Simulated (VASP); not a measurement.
# SF6 (Im-3m) in VASP: a series of runs

The runs below take SF6 through single point, with PBEsol.

Program: VASP 6.6.1. These are calculated values, not measurements. Logs are shortened: lines on timing, memory, paths and dates and some standing lists are left out, and cuts for length are marked.

## Step 1: The cell of the first run

Symmetry: Im-3m, No. 229, cubic system. The conventional cell has a = 5.747 Å, b = 5.747 Å, c = 5.747 Å, α = 90.00°, β = 90.00°, γ = 90.00°. S (site symmetry m-3m) has 6 F at 1.58 Å within 2.1 Å. F (site symmetry 4mm) has 1 S at 1.58 Å within 2.1 Å.

## Step 2: Single point, PBEsol

File INCAR:

```
PREC = Accurate
ENCUT = 910
EDIFF = 1E-6
ISMEAR = 0
SIGMA = 0.1
LREAL = F
LASPH = T
NELM = 120
ALGO = Normal
ISIF = 2
LWAVE = F
LCHARG = T
GGA = PS
LELF = T
LVHAR = T
NBANDS = 33
GGA_COMPAT = F
```

File KPOINTS:

```
Automatic mesh
0
Gamma
  4 4 4
```

File POSCAR:

```
SF6
1.0
   -2.8735047362      2.8735047362      2.8735047362
    2.8735047362     -2.8735047362      2.8735047362
    2.8735047362      2.8735047362     -2.8735047362
S F
1 6
Direct
    0.0000000000      0.0000000000      0.0000000000
    0.7256272100      0.7256272100      0.0000000000
    0.2743727900      0.2743727900      0.0000000000
    0.0000000000      0.2743727900      0.2743727900
    0.0000000000      0.7256272100      0.7256272100
    0.7256272100      0.0000000000      0.7256272100
    0.2743727900      0.0000000000      0.2743727900
```

Potentials or basis: VASP PAW PBE potentials, release 64 (S, F_h).

Started as:

```console
> cat potpaw_PBE.64/S/POTCAR potpaw_PBE.64/F_h/POTCAR > POTCAR
> mpirun -np 1 vasp_std > vasp.out
```

OUTCAR:

```text
PREC = Accurate
   ENCUT = 910
   EDIFF = 1E-6
   ISMEAR = 0
   LREAL = F
   LASPH = T
   NELM = 120
   ISIF = 2
   GGA = PS

 ion  position               nearest neighbor table
   1  0.000  0.000  0.000-   2 1.58   3 1.58   4 1.58   5 1.58   6 1.58   7 1.58
   2  0.726  0.726  0.000-   1 1.58
   3  0.274  0.274  0.000-   1 1.58
   4  0.000  0.274  0.274-   1 1.58
   5  0.000  0.726  0.726-   1 1.58
   6  0.726  0.000  0.726-   1 1.58
   7  0.274  0.000  0.274-   1 1.58

  LATTYP: Found a body centered cubic cell.
 ALAT       =     5.7470094724

  Lattice vectors:

 A1 = (  -2.8735047362,   2.8735047362,   2.8735047362)
 A2 = (   2.8735047362,  -2.8735047362,   2.8735047362)
 A3 = (   2.8735047362,   2.8735047362,  -2.8735047362)

Analysis of symmetry for initial positions (statically):
=====================================================================
 Subroutine PRICEL returns:
 Original cell was already a primitive cell.

 Routine SETGRP: Setting up the symmetry group for a
 body centered cubic supercell.

 Subroutine GETGRP returns: Found 48 space group operations
 (whereof 48 operations were pure point group operations)
 out of a pool of 48 trial point group operations.

The static configuration has the point symmetry O_h .

Analysis of symmetry for dynamics (positions and initial velocities):
=====================================================================
 Subroutine PRICEL returns:
 Original cell was already a primitive cell.

 Routine SETGRP: Setting up the symmetry group for a
 body centered cubic supercell.

 Subroutine GETGRP returns: Found 48 space group operations
 (whereof 48 operations were pure point group operations)
 out of a pool of 48 trial point group operations.

The dynamic configuration has the point symmetry O_h .

 Subroutine INISYM returns: Found 48 space group operations
 (whereof 48 operations are pure point group operations),
 and found     1 'primitive' translations

----------------------------------------------------------------------------------------

                                     Primitive cell

  volume of cell :      94.9065

  direct lattice vectors                    reciprocal lattice vectors
    -2.873504736  2.873504736  2.873504736     0.000000000  0.174003541  0.174003541
     2.873504736 -2.873504736  2.873504736     0.174003541  0.000000000  0.174003541
     2.873504736  2.873504736 -2.873504736     0.174003541  0.174003541  0.000000000

  length of vectors
     4.977056199  4.977056199  4.977056199     0.246078168  0.246078168  0.246078168

  position of ions in fractional coordinates (direct lattice)
     0.000000000  0.000000000  0.000000000
     0.725627210  0.725627210  0.000000000
     0.274372790  0.274372790  0.000000000
     0.000000000  0.274372790  0.274372790
     0.000000000  0.725627210  0.725627210
     0.725627210  0.000000000  0.725627210
     0.274372790  0.000000000  0.274372790

  ion indices of the primitive-cell ions
   primitive index   ion index
                 1           1
                 2           2
                 3           3
                 4           4
                 5           5
                 6           6
                 7           7

----------------------------------------------------------------------------------------

 KPOINTS: Automatic mesh

Automatic generation of k-mesh.
 Grid dimensions read from file:
 generate k-points for:    4    4    4

 Generating k-lattice:

  Cartesian coordinates                     Fractional coordinates (reciprocal lattice)
     0.000000000  0.043500885  0.043500885     0.250000000  0.000000000  0.000000000
     0.043500885  0.000000000  0.043500885     0.000000000  0.250000000  0.000000000
     0.043500885  0.043500885  0.000000000     0.000000000  0.000000000  0.250000000

  Length of vectors
     0.061519542  0.061519542  0.061519542

  Shift w.r.t. Gamma in fractional coordinates (k-lattice)
     0.000000000  0.000000000  0.000000000

 Subroutine IBZKPT returns following result:
 ===========================================

 Found      8 irreducible k-points:

 Following reciprocal coordinates:
            Coordinates               Weight
  0.000000  0.000000  0.000000      1.000000
  0.250000  0.000000  0.000000     12.000000
  0.500000  0.000000  0.000000      6.000000
  0.250000  0.250000  0.000000     24.000000
  0.250000  0.250000  0.250000      2.000000
 -0.250000  0.250000  0.250000      6.000000
  0.500000  0.500000  0.250000     12.000000
  0.500000  0.500000  0.500000      1.000000
   k-points           NKPTS =      8   k-points in BZ     NKDIM =      8   number of bands    NBANDS=     33
   number of dos      NEDOS =    301   number of ions     NIONS =      7
   total plane-waves  NPLWV = 125000
   dimension x,y,z NGX =    50 NGY =   50 NGZ =   50
   dimension x,y,z NGXF=   100 NGYF=  100 NGZF=  100
   ions per type =               1   6
   NGX,Y,Z   is equivalent  to a cutoff of  16.70, 16.70, 16.70 a.u.
   NGXF,Y,Z  is equivalent  to a cutoff of  33.40, 33.40, 33.40 a.u.
 SYSTEM =  unknown system
   PREC   = accura    normal or accurate (medium, high low for compatibility)
   ISTART =      0    job   : 0-new  1-cont  2-samecut
   ICHARG =      2    charge: 1-file 2-atom 10-const
   ISPIN  =      1    spin polarized calculation?
   LNONCOLLINEAR =      F non collinear calculations
   LSORBIT =      F    spin-orbit coupling
   LASPH  =      T    aspherical Exc in radial PAW
   ENCUT  =  910.0 eV  66.88 Ry    8.18 a.u.  12.24 12.24 12.24*2*pi/ulx,y,z
   NELM   =    120;   NELMIN=  2; NELMDL= -5     # of ELM steps
   EDIFF  = 0.1E-05   stopping-criterion for ELM
   LREAL  =      F    real-space projection
   EDIFFG = 0.1E-04   stopping-criterion for IOM
   NSW    =      0    number of steps for IOM
   IBRION =     -1    ionic relax: 0-MD 1-quasi-New 2-CG
   NFREE  =      0    steps in history (QN), initial steepest desc. (CG)
   ISIF   =      2    stress and relaxation
   ISYM   =      2    0-nonsym 1-usesym 2-fastsym
   POTIM  = 0.5000    time-step for ionic-motion
   TEBEG  =    0.0;   TEEND  =   0.0 temperature during run
   PSTRESS=    0.0 pullay stress
   NELECT =      48.0000    total number of electrons
   NUPDOWN=      -1.0000    fix difference up-down
   EMIN   =  10.00;   EMAX   =-10.00  energy-range for DOS
   EFERMI =   0.00;   METHOD = LEGACY
   ISMEAR =     0;   SIGMA  =   0.10  broadening in eV -4-tet -1-fermi 0-gaus
   EFERMI_NEDOS =   21; number of points for ismear=-14 and -15
   IALGO  =     38    algorithm
   IMIX   =      4    mixing-type and parameters
     AMIX     =   0.40;   BMIX     =  1.00
     AMIX_MAG =   1.60;   BMIX_MAG =  1.00
  volume/ion in A,a.u.               =      13.56        91.49
  Fermi-wavevector in a.u.,A,eV,Ry     =   1.304338  2.464841 23.147543  1.701296
  Thomas-Fermi vector in A             =   2.435280
   LORBIT       =      0    0 simple, 1 ext, 2 COOP (PROOUT), +10 PAW based schemes
   GGA     = PS    functional components
   LHFCALC =     F    Hartree Fock is set to
   AEXX    =    0.0000 exact exchange contribution
   IVDW    =     0    specifies the selected vdW correction
   LEPSILON=     F    determine dielectric tensor
   LRPA    =     F    only Hartree local field effects (RPA)
 non-spin polarized calculation
 Gauss-broadening in eV      SIGMA  =   0.10
  energy-cutoff  :      910.00
  volume of cell :       94.91
 maximum number of plane-waves:      5936
 NGX is ok and might be reduce to    50
   NGX = 25   NGY = 25   NGZ = 25

 number of electron      48.0000005 magnetization

 Free energy of the ion-electron system (eV)
  ---------------------------------------------------
  ext. energy  EPLUGINS =         0.00000000
  ---------------------------------------------------
  free energy    TOTEN  =       -29.25061973 eV

  energy without entropy =      -29.25061973  energy(sigma->0) =      -29.25061973

 E-fermi :  -2.4877     XC(G=0):  -8.4248

 val. band max:       -3.0589202045   @ k =   0.0000   0.0000   0.0000
 cond. band min:       3.2684029234   @ k =   0.0000   0.0000   0.0000
 fundamental gap:      6.3273231279
 Fermi energy:        -2.4876637993

 k-point     1 :       0.0000    0.0000    0.0000
  band No.  band energies     occupation
      1     -28.5444      2.00000
      2     -25.2168      2.00000
      3     -25.2168      2.00000
      4     -25.2168      2.00000
      5     -23.9487      2.00000
      6     -23.9487      2.00000
[... 25 lines left out ...]
     32      13.5208      0.00000
     33      13.5436      0.00000

 k-point     2 :       0.2500    0.0000    0.0000
  band No.  band energies     occupation
      1     -28.5225      2.00000
      2     -25.2694      2.00000
      3     -25.2494      2.00000
      4     -25.2193      2.00000
      5     -23.9403      2.00000
      6     -23.9031      2.00000
[... 25 lines left out ...]
     32      12.9875      0.00000
     33      13.6024      0.00000

 k-point     3 :       0.5000    0.0000    0.0000
  band No.  band energies     occupation
      1     -28.5001      2.00000
      2     -25.3216      2.00000
      3     -25.2801      2.00000
      4     -25.2218      2.00000
      5     -23.9325      2.00000
      6     -23.8593      2.00000
[... 25 lines left out ...]
     32      12.5060      0.00000
     33      13.7037      0.00000

 k-point     4 :       0.2500    0.2500    0.0000
  band No.  band energies     occupation
      1     -28.5001      2.00000
      2     -25.3058      2.00000
      3     -25.2628      2.00000
      4     -25.2568      2.00000
      5     -23.9126      2.00000
      6     -23.8771      2.00000
[... 25 lines left out ...]
     32      12.4407      0.00000
     33      13.8256      0.00000

 k-point     5 :       0.2500    0.2500    0.2500
  band No.  band energies     occupation
      1     -28.4883      2.00000
      2     -25.3007      2.00000
      3     -25.3007      2.00000
      4     -25.3007      2.00000
      5     -23.8593      2.00000
      6     -23.8593      2.00000
[... 25 lines left out ...]
     32      10.7435      0.00000
     33      14.6749      0.00000

 k-point     6 :      -0.2500    0.2500    0.2500
  band No.  band energies     occupation
      1     -28.5118      2.00000
      2     -25.3009      2.00000
      3     -25.2218      2.00000
      4     -25.2218      2.00000
      5     -23.9689      2.00000
      6     -23.8958      2.00000
[... 25 lines left out ...]
     32      11.9733      0.00000
     33      13.4918      0.00000

 k-point     7 :       0.5000    0.5000    0.2500
  band No.  band energies     occupation
      1     -28.5011      2.00000
      2     -25.2765      2.00000
      3     -25.2543      2.00000
      4     -25.2244      2.00000
      5     -23.9600      2.00000
      6     -23.9221      2.00000
[... 25 lines left out ...]
     32      12.2242      0.00000
     33      13.1827      0.00000

 k-point     8 :       0.5000    0.5000    0.5000
  band No.  band energies     occupation
      1     -28.5021      2.00000
      2     -25.2269      2.00000
      3     -25.2269      2.00000
      4     -25.2269      2.00000
      5     -23.9889      2.00000
      6     -23.9889      2.00000
[... 25 lines left out ...]
     32      11.0715      0.00000
     33      11.0715      0.00000

------------------------ aborting loop because EDIFF is reached ----------------------------------------

  FORCE on cell =-STRESS in cart. coord.  units (eV):
  Direction    XX          YY          ZZ          XY          YZ          ZX
  --------------------------------------------------------------------------------------
  -------------------------------------------------------------------------------------
  Total        0.1891349      0.1891349      0.1891349      0.0000000      0.0000000     -0.0000000
  in kB        3.1929081      3.1929081      3.1929081      0.0000000      0.0000000     -0.0000000
  external PRESSURE =       3.1929081 kB  Pullay stress =       0.0000000 kB

 VOLUME and BASIS-vectors are now :
 -----------------------------------------------------------------------------
  energy-cutoff  :      910.00
  volume of cell :       94.91
      direct lattice vectors                 reciprocal lattice vectors
    -2.873504736  2.873504736  2.873504736     0.000000000  0.174003541  0.174003541
     2.873504736 -2.873504736  2.873504736     0.174003541  0.000000000  0.174003541
     2.873504736  2.873504736 -2.873504736     0.174003541  0.174003541  0.000000000

 POSITION                                       TOTAL-FORCE (eV/Angst)
 -----------------------------------------------------------------------------------
      0.00000      0.00000      0.00000         0.000000      0.000000      0.000000
      0.00000      0.00000      4.17019         0.000000      0.000000      0.002497
      0.00000      0.00000      1.57682        -0.000000     -0.000000     -0.002497
      1.57682      0.00000      0.00000        -0.002497      0.000000      0.000000
      4.17019      0.00000      0.00000         0.002497     -0.000000      0.000000
      0.00000      4.17019      0.00000         0.000000      0.002497      0.000000
      0.00000      1.57682      0.00000         0.000000     -0.002497      0.000000
 -----------------------------------------------------------------------------------
    total drift:                                0.000000      0.000000     -0.000000

  FREE ENERGIE OF THE ION-ELECTRON SYSTEM (eV)
  ---------------------------------------------------
  free  energy   TOTEN  =       -29.2506197332 eV

  energy  without entropy=      -29.2506197332  energy(sigma->0) =      -29.25061973
```

It took 82 s on 1 thread of AMD EPYC 7R43 (Zen 3), shared host; peak memory 0.3 GiB.

What came out:

```yaml
Free_energy: -29.2506 eV
Pressure: 0.3 GPa
Band_gap_on_the_k_mesh: 6.33 eV
```

Forces in eV/Å, atoms in the order of the input:
```
S    0.000  0.000  0.000
F    0.000  0.000  0.002
F    0.000  0.000 -0.002
F   -0.002  0.000  0.000
F    0.002  0.000  0.000
F    0.000  0.002  0.000
F    0.000 -0.002  0.000
```

Levels at points of the mesh, in eV from the valence-band top:
```csv
k point,band 21,band 22,band 23,band 24,band 25,band 26,band 27,band 28
"(0.00, 0.00, 0.00)",-1.12,0.00,0.00,0.00,6.33,10.65,12.15,12.15
"(0.50, 0.00, 0.00)",-1.11,-0.19,-0.12,-0.10,7.31,11.11,11.35,12.21
"(0.50, 0.50, 0.50)",-1.09,-0.06,-0.06,-0.06,6.85,12.03,12.03,12.03
```

Caveat: the cutoff is under 1.25 times the usual one of these potentials, so pressure, stress and relaxed cells hold a basis-set (Pulay) error; this functional lacks dispersion, which holds the molecules together, so the pressure and a relaxed volume are unreliable; the PAW data sets were made with another functional, which shifts forces and pressure a little. A k mesh can miss the band edges.

## Step 3: Single point, PBEsol

This run uses another cell than the first one, of 17.68 Å³/atom.

File INCAR:

```
  PREC = Accurate
  ENCUT = 910
  EDIFF = 1E-6
  ISMEAR = 0
  SIGMA = 0.02
  LREAL = False
  LASPH = True
  NELM = 120
  ALGO = Normal
  ISIF = 2
  LWAVE = False
  LCHARG = False
  GGA = PS
  NBANDS = 33
  GGA_COMPAT = False
```

File KPOINTS:

```
regular mesh
0
Gamma
  6 6 6
```

File POSCAR:

```
SF6
1.0
   -3.1393228966      3.1393228966      3.1393228966
    3.1393228966     -3.1393228966      3.1393228966
    3.1393228966      3.1393228966     -3.1393228966
S F
1 6
Direct
    0.0000000000      0.0000000000      0.0000000000
    0.7480465766      0.7480465766      0.0000000000
    0.2519534234      0.2519534234      0.0000000000
    0.0000000000      0.2519534234      0.2519534234
    0.0000000000      0.7480465766      0.7480465766
    0.7480465766      0.0000000000      0.7480465766
    0.2519534234      0.0000000000      0.2519534234
```

Potentials or basis: VASP PAW PBE potentials, release 64 (S, F_h).

Started as:

```console
> cat potpaw_PBE.64/S/POTCAR potpaw_PBE.64/F_h/POTCAR > POTCAR
> mpirun -np 1 vasp_std > vasp.out
```

Run time: 5.9 min. Hardware: 1 thread of AMD EPYC 7R43 (Zen 3), shared host; peak memory 0.39 GiB.

It converged, with:

```
Free energy            : -29.3220 eV
Pressure               : -1.1 GPa
Largest force          : 0.086 eV/Å
Band gap on the k mesh : 6.43 eV
```

Forces in eV/Å, atoms in the order of the input:
```
S    0.000  0.000  0.000
F    0.000  0.000  0.086
F    0.000  0.000 -0.086
F   -0.086  0.000  0.000
F    0.086  0.000  0.000
F    0.000  0.086  0.000
F    0.000 -0.086  0.000
```

Levels at points of the mesh, in eV from the valence-band top:
| k point | band 21 | band 22 | band 23 | band 24 | band 25 | band 26 | band 27 | band 28 |
| --- | --- | --- | --- | --- | --- | --- | --- | --- |
| (0.00, 0.00, 0.00) | -1.19 | 0.00 | 0.00 | 0.00 | 6.43 | 10.08 | 11.89 | 11.89 |
| (0.50, 0.00, 0.00) | -1.08 | -0.06 | -0.04 | -0.03 | 7.09 | 10.68 | 11.30 | 11.67 |
| (0.50, 0.50, 0.50) | -1.07 | -0.03 | -0.03 | -0.03 | 6.92 | 11.84 | 11.84 | 11.84 |

Caveat: the cutoff is under 1.25 times the usual one of these potentials, so pressure, stress and relaxed cells hold a basis-set (Pulay) error; this functional lacks dispersion, which holds the molecules together, so the pressure and a relaxed volume are unreliable; the PAW data sets were made with another functional, which shifts forces and pressure a little. A k mesh can miss the band edges.

## Step 4: Single point, PBEsol

This run uses another cell than the first one, of 17.68 Å³/atom.

File INCAR:

```
SYSTEM = SF6
ALGO     = Normal         ! electronic algorithm
EDIFF    = 1E-6           ! SCF threshold, eV
ENCUT    = 910            ! plane-wave cutoff, eV
GGA      = PS             ! functional
GGA_COMPAT= .FALSE.      
ISIF     = 2              ! what is computed and relaxed
ISMEAR   = 0              ! smearing method
LASPH    = .TRUE.         ! aspherical terms in the spheres
LCHARG   = .TRUE.         ! write CHGCAR
LELF     = .TRUE.         ! ELF
LREAL    = .FALSE.        ! projectors in reciprocal space
LVHAR    = .TRUE.       
LWAVE    = .FALSE.        ! write WAVECAR
NBANDS   = 33             ! bands
NELM     = 120            ! most SCF steps
PREC     = Accurate       ! precision mode
SIGMA    = 0.02           ! smearing width, eV
```

File KPOINTS:

```
k-points
0
G
  6 6 6
  0 0 0
```

POSCAR is that of step 3.

Started as:

```console
> cat potpaw_PBE.64/S/POTCAR potpaw_PBE.64/F_h/POTCAR > POTCAR
> mpirun -np 1 vasp_std > vasp.out
```

Run time: 1.8 min. Hardware: 1 thread of Intel Xeon Platinum 8488C (Sapphire Rapids), shared host; peak memory 0.43 GiB.

The run converged. Its results:

| Quantity | Value |
| --- | --- |
| Free energy | -29.3220 eV |
| Pressure | -1.1 GPa |
| Largest force | 0.086 eV/Å |
| Band gap on the k mesh | 6.43 eV |

Forces in eV/Å, atoms in the order of the input:
```
S    0.000  0.000  0.000
F    0.000  0.000  0.086
F    0.000  0.000 -0.086
F   -0.086  0.000  0.000
F    0.086  0.000  0.000
F    0.000  0.086  0.000
F    0.000 -0.086  0.000
```

Levels at points of the mesh, in eV from the valence-band top:
| k point | band 22 | band 23 | band 24 | band 25 | band 26 | band 27 |
| --- | --- | --- | --- | --- | --- | --- |
| (0.00, 0.00, 0.00) | 0.00 | 0.00 | 0.00 | 6.43 | 10.08 | 11.89 |
| (0.50, 0.00, 0.00) | -0.06 | -0.04 | -0.03 | 7.09 | 10.68 | 11.30 |
| (0.50, 0.50, 0.50) | -0.03 | -0.03 | -0.03 | 6.92 | 11.84 | 11.84 |

Caveat: the cutoff is under 1.25 times the usual one of these potentials, so pressure, stress and relaxed cells hold a basis-set (Pulay) error; this functional lacks dispersion, which holds the molecules together, so the pressure and a relaxed volume are unreliable; the PAW data sets were made with another functional, which shifts forces and pressure a little.
